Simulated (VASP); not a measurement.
# ScCu (R-3m) in VASP: notebook

ScCu is run at these levels: r2SCAN; tasks: single point.

All numbers are computed with VASP 6.6.1; they aren't measurements. Logs are shortened: lines on timing, memory, paths and dates and some standing lists are left out, and cuts for length are marked.

### 1 The cell of the first run

It takes space group R-3m (No. 166, trigonal). Conventional cell: a = 5.459 Å, b = 5.459 Å, c = 4.012 Å, α = 90.00°, β = 90.00°, γ = 120.00°. Sc (site symmetry -3m) has 2 Cu at 2.01 Å within 2.7 Å. Within 2.7 Å of Cu (site symmetry -3m) lie 2 Sc at 2.01 Å.

### 2 Single point, r2SCAN

The input, POSCAR:

```
ScCu
1.0
    3.3456928843     -0.5147219822     -0.5147219822
   -0.5147219822      3.3456928843     -0.5147219822
   -0.5147219822     -0.5147219822      3.3456928843
Sc Cu
1 1
Direct
    0.5000000000      0.5000000000      0.5000000000
    0.0000000000      0.0000000000      0.0000000000
```

The input, INCAR.step1:

```
PREC = Accurate
ENCUT = 520
ISMEAR = 0
SIGMA = 0.15
LREAL = F
LASPH = T
NELM = 100
NBANDS = 18
GGA = PE
ALGO = Normal
EDIFF = 1E-4
LWAVE = T
LCHARG = F
```

The input, INCAR.step2:

```
PREC = Accurate
ENCUT = 520
EDIFF = 1E-6
ISMEAR = 0
SIGMA = 0.15
LREAL = F
LASPH = T
NELM = 100
ALGO = Normal
ISIF = 2
LWAVE = F
LCHARG = F
METAGGA = R2SCAN
LMIXTAU = T
NBANDS = 18
ISTART = 1
```

The input, KPOINTS:

```
regular mesh
0
Gamma
  16 16 16
```

Potentials or basis: VASP PAW PBE potentials, release 64 (Sc_sv, Cu).

The run is started by

```console
$ cat potpaw_PBE.64/Sc_sv/POTCAR potpaw_PBE.64/Cu/POTCAR > POTCAR
$ cp INCAR.step1 INCAR
$ mpirun -np 1 vasp_std > vasp.out
$ cp INCAR.step2 INCAR
$ mpirun -np 1 vasp_std > vasp.out
```

OUTCAR:

```text
PREC = Accurate
   ENCUT = 520
   EDIFF = 1E-6
   ISMEAR = 0
   LREAL = F
   LASPH = T
   NELM = 100
   ISIF = 2
   METAGGA = R2SCAN
   ISTART = 1

 ion  position               nearest neighbor table
   1  0.500  0.500  0.500-   2 2.01   2 2.01
   2  0.000  0.000  0.000-   1 2.01   1 2.01

  LATTYP: Found a trigonal (rhomboedric) cell.
 ALAT       =     3.4239652910
 COS(alpha) =    -0.2711864407

  Lattice vectors:

 A1 = (   3.3456928843,  -0.5147219822,  -0.5147219822)
 A2 = (  -0.5147219822,   3.3456928843,  -0.5147219822)
 A3 = (  -0.5147219822,  -0.5147219822,   3.3456928843)

Analysis of symmetry for initial positions (statically):
=====================================================================
 Subroutine PRICEL returns:
 Original cell was already a primitive cell.

 Routine SETGRP: Setting up the symmetry group for a
 trigonal (rhombohedral) supercell.

 Subroutine GETGRP returns: Found 12 space group operations
 (whereof 12 operations were pure point group operations)
 out of a pool of 12 trial point group operations.

The static configuration has the point symmetry D_3d.

Analysis of symmetry for dynamics (positions and initial velocities):
=====================================================================
 Subroutine PRICEL returns:
 Original cell was already a primitive cell.

 Routine SETGRP: Setting up the symmetry group for a
 trigonal (rhombohedral) supercell.

 Subroutine GETGRP returns: Found 12 space group operations
 (whereof 12 operations were pure point group operations)
 out of a pool of 12 trial point group operations.

The dynamic configuration has the point symmetry D_3d.

 Subroutine INISYM returns: Found 12 space group operations
 (whereof 12 operations are pure point group operations),
 and found     1 'primitive' translations

----------------------------------------------------------------------------------------

                                     Primitive cell

  volume of cell :      34.5186

  direct lattice vectors                    reciprocal lattice vectors
     3.345692884 -0.514721982 -0.514721982     0.316603853  0.057564337  0.057564337
[... 80 lines left out ...]
   ISPIN  =      1    spin polarized calculation?
   LNONCOLLINEAR =      F non collinear calculations
   LSORBIT =      F    spin-orbit coupling
   LASPH  =      T    aspherical Exc in radial PAW
   ENCUT  =  520.0 eV  38.22 Ry    6.18 a.u.   6.37  6.37  6.37*2*pi/ulx,y,z
   NELM   =    100;   NELMIN=  2; NELMDL=  0     # of ELM steps
   EDIFF  = 0.1E-05   stopping-criterion for ELM
   LREAL  =      F    real-space projection
   EDIFFG = 0.1E-04   stopping-criterion for IOM
   NSW    =      0    number of steps for IOM
   IBRION =     -1    ionic relax: 0-MD 1-quasi-New 2-CG
   NFREE  =      0    steps in history (QN), initial steepest desc. (CG)
   ISIF   =      2    stress and relaxation
   ISYM   =      2    0-nonsym 1-usesym 2-fastsym
   POTIM  = 0.5000    time-step for ionic-motion
   TEBEG  =    0.0;   TEEND  =   0.0 temperature during run
   PSTRESS=    0.0 pullay stress
   NELECT =      22.0000    total number of electrons
   NUPDOWN=      -1.0000    fix difference up-down
   EMIN   =  10.00;   EMAX   =-10.00  energy-range for DOS
   EFERMI =   0.00;   METHOD = LEGACY
   ISMEAR =     0;   SIGMA  =   0.15  broadening in eV -4-tet -1-fermi 0-gaus
   EFERMI_NEDOS =   21; number of points for ismear=-14 and -15
   IALGO  =     38    algorithm
   IMIX   =      4    mixing-type and parameters
     AMIX     =   0.40;   BMIX     =  1.00
     AMIX_MAG =   1.60;   BMIX_MAG =  1.00
  volume/ion in A,a.u.               =      17.26       116.47
  Fermi-wavevector in a.u.,A,eV,Ry     =   1.408850  2.662340 27.005625  1.984857
  Thomas-Fermi vector in A             =   2.530966
   LORBIT       =      0    0 simple, 1 ext, 2 COOP (PROOUT), +10 PAW based schemes
   METAGGA = R2SCAN    functional components
   LHFCALC =     F    Hartree Fock is set to
   AEXX    =    0.0000 exact exchange contribution
   IVDW    =     0    specifies the selected vdW correction
   LEPSILON=     F    determine dielectric tensor
   LRPA    =     F    only Hartree local field effects (RPA)
 non-spin polarized calculation
 Gauss-broadening in eV      SIGMA  =   0.15
  energy-cutoff  :      520.00
  volume of cell :       34.52
 maximum number of plane-waves:       950
 NGX is ok and might be reduce to    28
   NGX = 13   NGY = 13   NGZ = 13

 number of electron      22.0000015 magnetization

 Free energy of the ion-electron system (eV)
  ---------------------------------------------------
  ext. energy  EPLUGINS =         0.00000000
  ---------------------------------------------------
  free energy    TOTEN  =       -19.62092951 eV

  energy without entropy =      -19.60536466  energy(sigma->0) =      -19.61314708

 E-fermi :   5.5367     XC(G=0): -11.7989

 val. band max:        5.5290272123   @ k =   0.4375   0.2500   0.0625
 cond. band min:       5.5407919518   @ k =  -0.2500  -0.4375   0.0625
 fundamental gap:      0.0117647394
 Fermi energy:         5.5366659108

 k-point     1 :       0.0000    0.0000    0.0000
  band No.  band energies     occupation
      1     -46.2623      2.00000
      2     -24.3896      2.00000
      3     -23.6972      2.00000
      4     -23.6972      2.00000
      5      -1.7102      2.00000
      6      -0.7796      2.00000
[... 481 lines left out ...]
      5      -1.6175      2.00000
      6      -0.7787      2.00000
[... 10 lines left out ...]
     17      13.9300      0.00000
     18      15.5522      0.00000

 [... further k-points ...]

------------------------ aborting loop because EDIFF is reached ----------------------------------------

  FORCE on cell =-STRESS in cart. coord.  units (eV):
  Direction    XX          YY          ZZ          XY          YZ          ZX
  --------------------------------------------------------------------------------------
  -------------------------------------------------------------------------------------
  Total        5.0643068      5.0643068      5.0643068      8.2212433      8.2212433      8.2212433
  in kB      235.0592790    235.0592790    235.0592790    381.5881623    381.5881623    381.5881623
  external PRESSURE =     235.0592790 kB  Pullay stress =       0.0000000 kB

 VOLUME and BASIS-vectors are now :
 -----------------------------------------------------------------------------
  energy-cutoff  :      520.00
  volume of cell :       34.52
      direct lattice vectors                 reciprocal lattice vectors
     3.345692884 -0.514721982 -0.514721982     0.316603853  0.057564337  0.057564337
    -0.514721982  3.345692884 -0.514721982     0.057564337  0.316603853  0.057564337
    -0.514721982 -0.514721982  3.345692884     0.057564337  0.057564337  0.316603853

 POSITION                                       TOTAL-FORCE (eV/Angst)
 -----------------------------------------------------------------------------------
      1.15812      1.15812      1.15812         0.000000     -0.000000     -0.000000
      0.00000      0.00000      0.00000        -0.000000      0.000000      0.000000
 -----------------------------------------------------------------------------------
    total drift:                               -0.000000      0.000000      0.000000

  FREE ENERGIE OF THE ION-ELECTRON SYSTEM (eV)
  ---------------------------------------------------
  free  energy   TOTEN  =       -19.6209295120 eV

  energy  without entropy=      -19.6053646574  energy(sigma->0) =      -19.61314708
```

OSZICAR.step1:

```text
N       E                     dE             d eps       ncg     rms          rms(c)
DAV:   1     0.216931498477E+03    0.21693E+03   -0.11332E+04 15428   0.167E+03
DAV:   2     0.107060503177E+01   -0.21586E+03   -0.21014E+03 15068   0.403E+02
DAV:   3    -0.847744734888E+01   -0.95481E+01   -0.93476E+01 18802   0.117E+02
DAV:   4    -0.865659419294E+01   -0.17915E+00   -0.17862E+00 21498   0.154E+01
DAV:   5    -0.865863419521E+01   -0.20400E-02   -0.20398E-02 20022   0.142E+00    0.139E+01
DAV:   6    -0.796850450024E+01    0.69013E+00   -0.99526E+00 16024   0.747E+01    0.639E+00
DAV:   7    -0.740482426793E+01    0.56368E+00   -0.29553E+00 20376   0.386E+01    0.305E+00
DAV:   8    -0.733733010875E+01    0.67494E-01   -0.23564E-01 20436   0.959E+00    0.113E+00
DAV:   9    -0.732951847648E+01    0.78116E-02   -0.18472E-02 21606   0.226E+00    0.605E-02
DAV:  10    -0.732956309877E+01   -0.44622E-04   -0.62212E-04 15706   0.259E-01
   1 F= -.73295631E+01 E0= -.73210890E+01  d E =-.169482E-01
```

Wall time 22 min (1 thread of Intel Xeon 8259CL, shared host); peak memory 0.39 GiB.

Results:

```yaml
Free_energy: -19.6209 eV
Pressure: 23.5 GPa
Band_gap_on_the_k_mesh: zero (bands 11 and 12 overlap by 2.72 eV)
```

Levels at points of the mesh, in eV from the Fermi level:
```csv
k point,band 8,band 9,band 10,band 11,band 12,band 13,band 14,band 15
"(0.00, 0.00, 0.00)",-5.86,-4.28,-4.28,1.69,1.69,2.85,3.16,3.16
"(0.50, 0.00, 0.00)",-4.36,-4.11,-3.13,-2.38,-0.09,1.13,2.45,2.50
"(0.50, 0.50, 0.00)",-4.96,-3.99,-2.29,-1.69,1.17,2.98,2.99,3.89
"(0.50, 0.50, 0.50)",-4.15,-4.15,-2.20,-2.20,0.49,2.32,3.39,3.39
```

Caveat: the cell stands under pressure; the PAW data sets were made with another functional, which shifts forces and pressure a little.

### 3 Single point, r2SCAN

The input, POSCAR:

```
ScCu
1.0
    3.2653897582     -0.1718626189     -0.1718626189
   -0.1718626189      3.2653897582     -0.1718626189
   -0.1718626189     -0.1718626189      3.2653897582
Sc Cu
1 1
Direct
    0.5000000000      0.5000000000      0.5000000000
    0.0000000000      0.0000000000      0.0000000000
```

The input, INCAR.step1:

```
PREC = Accurate
ENCUT = 520
ISMEAR = 0
SIGMA = 0.15
LREAL = False
LASPH = True
NELM = 60
NBANDS = 18
GGA = PE
ALGO = Normal
EDIFF = 1E-4
LWAVE = True
LCHARG = False
```

The input, INCAR.step2:

```
PREC = Accurate
ENCUT = 520
EDIFF = 1E-6
ISMEAR = 0
SIGMA = 0.15
LREAL = False
LASPH = True
NELM = 60
ALGO = Normal
ISIF = 2
LWAVE = False
LCHARG = True
METAGGA = R2SCAN
LMIXTAU = True
LELF = True
LVHAR = True
NBANDS = 18
ISTART = 1
```

The input, KPOINTS:

```
Automatic mesh
0
Gamma
  16 16 16
```

Potentials or basis: VASP PAW PBE potentials, release 64 (Sc_sv, Cu).

The run is started by

```console
$ cat potpaw_PBE.64/Sc_sv/POTCAR potpaw_PBE.64/Cu/POTCAR > POTCAR
$ cp INCAR.step1 INCAR
$ mpirun -np 1 vasp_std > vasp.out
$ cp INCAR.step2 INCAR
$ mpirun -np 1 vasp_std > vasp.out
```

Run time: 11 min. Hardware: 1 thread of Intel Xeon 8259CL, shared host; peak memory 0.37 GiB.

The run converged. Its results:

| Quantity | Value |
| --- | --- |
| Free energy | -22.5289 eV |
| Pressure | 0.7 GPa |
| Band gap on the k mesh | zero (bands 11 and 12 overlap by 2.20 eV) |

Stress tensor (GPa, compression positive):
```
0.70 6.79 6.79
6.79 0.70 6.79
6.79 6.79 0.70
```

Levels at points of the mesh, in eV from the Fermi level:
| k point | band 7 | band 8 | band 9 | band 10 | band 11 | band 12 | band 13 | band 14 | band 15 | band 16 |
| --- | --- | --- | --- | --- | --- | --- | --- | --- | --- | --- |
| (0.00, 0.00, 0.00) | -4.13 | -3.64 | -3.12 | -3.12 | 0.80 | 0.80 | 3.28 | 3.32 | 3.32 | 7.20 |
| (0.50, 0.00, 0.00) | -3.45 | -3.42 | -3.29 | -3.12 | -2.30 | 0.37 | 1.25 | 2.00 | 3.16 | 4.53 |
| (0.50, 0.50, 0.00) | -3.73 | -3.50 | -2.90 | -1.93 | -0.67 | 0.92 | 1.02 | 2.61 | 2.82 | 4.05 |
| (0.50, 0.50, 0.50) | -3.70 | -2.90 | -2.90 | -1.78 | -1.78 | -1.00 | 3.00 | 4.07 | 4.07 | 5.83 |

Caveat: the PAW data sets were made with another functional, which shifts forces and pressure a little.

### 4 Single point, r2SCAN

The input, POSCAR:

```
ScCu
1.0
    3.2682808640      0.2042675540      0.2042675540
    0.2042675540      3.2682808640      0.2042675540
    0.2042675540      0.2042675540      3.2682808640
Sc Cu
1 1
Direct
    0.5000000000      0.5000000000      0.5000000000
    0.0000000000      0.0000000000      0.0000000000
```

The input, INCAR.step1:

```
SYSTEM = ScCu
  ALGO = Normal
  EDIFF = 1E-4
  ENCUT = 520
  GGA = PE
  ISMEAR = 0
  LASPH = .TRUE.
  LCHARG = .FALSE.
  LREAL = .FALSE.
  LWAVE = .TRUE.
  NBANDS = 18
  NELM = 80
  PREC = Accurate
  SIGMA = 0.15
```

The input, INCAR.step2:

```
SYSTEM = ScCu
  ALGO = Normal
  EDIFF = 1E-7
  ENCUT = 520
  ISIF = 2
  ISMEAR = 0
  ISTART = 1
  LASPH = .TRUE.
  LCHARG = .FALSE.
  LMIXTAU = .TRUE.
  LREAL = .FALSE.
  LWAVE = .FALSE.
  METAGGA = R2SCAN
  NBANDS = 18
  NELM = 80
  PREC = Accurate
  SIGMA = 0.15
```

The input, KPOINTS:

```
k-points
0
G
  16 16 16
  0 0 0
```

The run is started by

```console
$ cat potpaw_PBE.64/Sc_sv/POTCAR potpaw_PBE.64/Cu/POTCAR > POTCAR
$ cp INCAR.step1 INCAR
$ mpirun -np 1 vasp_std > vasp.out
$ cp INCAR.step2 INCAR
$ mpirun -np 1 vasp_std > vasp.out
```

Wall time 14 min (1 thread of Intel Xeon 8259CL, shared host); peak memory 0.37 GiB.

The run converged. Its results:

```
Free energy            : -22.5500 eV
Pressure               : 0.7 GPa
Band gap on the k mesh : zero (bands 11 and 12 overlap by 2.25 eV)
```

Stress tensor (GPa, compression positive):
```
 0.66 -4.51 -4.51
-4.51  0.66 -4.51
-4.51 -4.51  0.66
```

Levels at points of the mesh, in eV from the Fermi level:
| k point | band 7 | band 8 | band 9 | band 10 | band 11 | band 12 | band 13 | band 14 | band 15 | band 16 |
| --- | --- | --- | --- | --- | --- | --- | --- | --- | --- | --- |
| (0.00, 0.00, 0.00) | -4.10 | -3.44 | -3.44 | -3.04 | 0.83 | 0.83 | 3.22 | 3.33 | 3.33 | 7.15 |
| (0.50, 0.00, 0.00) | -3.42 | -3.40 | -3.33 | -3.13 | -2.31 | 0.27 | 1.60 | 1.87 | 3.04 | 4.55 |
| (0.50, 0.50, 0.00) | -3.67 | -3.54 | -2.92 | -1.98 | -0.64 | 0.89 | 0.95 | 2.71 | 2.88 | 4.03 |
| (0.50, 0.50, 0.50) | -3.69 | -2.92 | -2.92 | -2.06 | -1.21 | -1.21 | 2.34 | 4.04 | 4.04 | 6.09 |

Caveat: the PAW data sets were made with another functional, which shifts forces and pressure a little.

### 5 The runs side by side

| cell | gap on the mesh (eV) | pressure (GPa) |
| --- | --- | --- |
| a = 3.424 Å, angles 105.7°, 2 atoms | none | 23.5 |
| a = 3.274 Å, angles 95.9°, 2 atoms | none | 0.7 |
| a = 3.281 Å, angles 82.7°, 2 atoms | none | 0.7 |

Alike in all rows: task single point; level r2SCAN; potentials or basis VASP PAW PBE potentials, release 64 (Sc_sv, Cu); no spin polarisation; k mesh 16 × 16 × 16; cutoff (eV) 520; smearing gaussian 0.15 eV.

Caveats: the PAW data sets were made with another functional, which shifts forces and pressure a little; the cell stands under pressure (at least some runs).

Absolute energies hang on the potentials; compare differences alone.
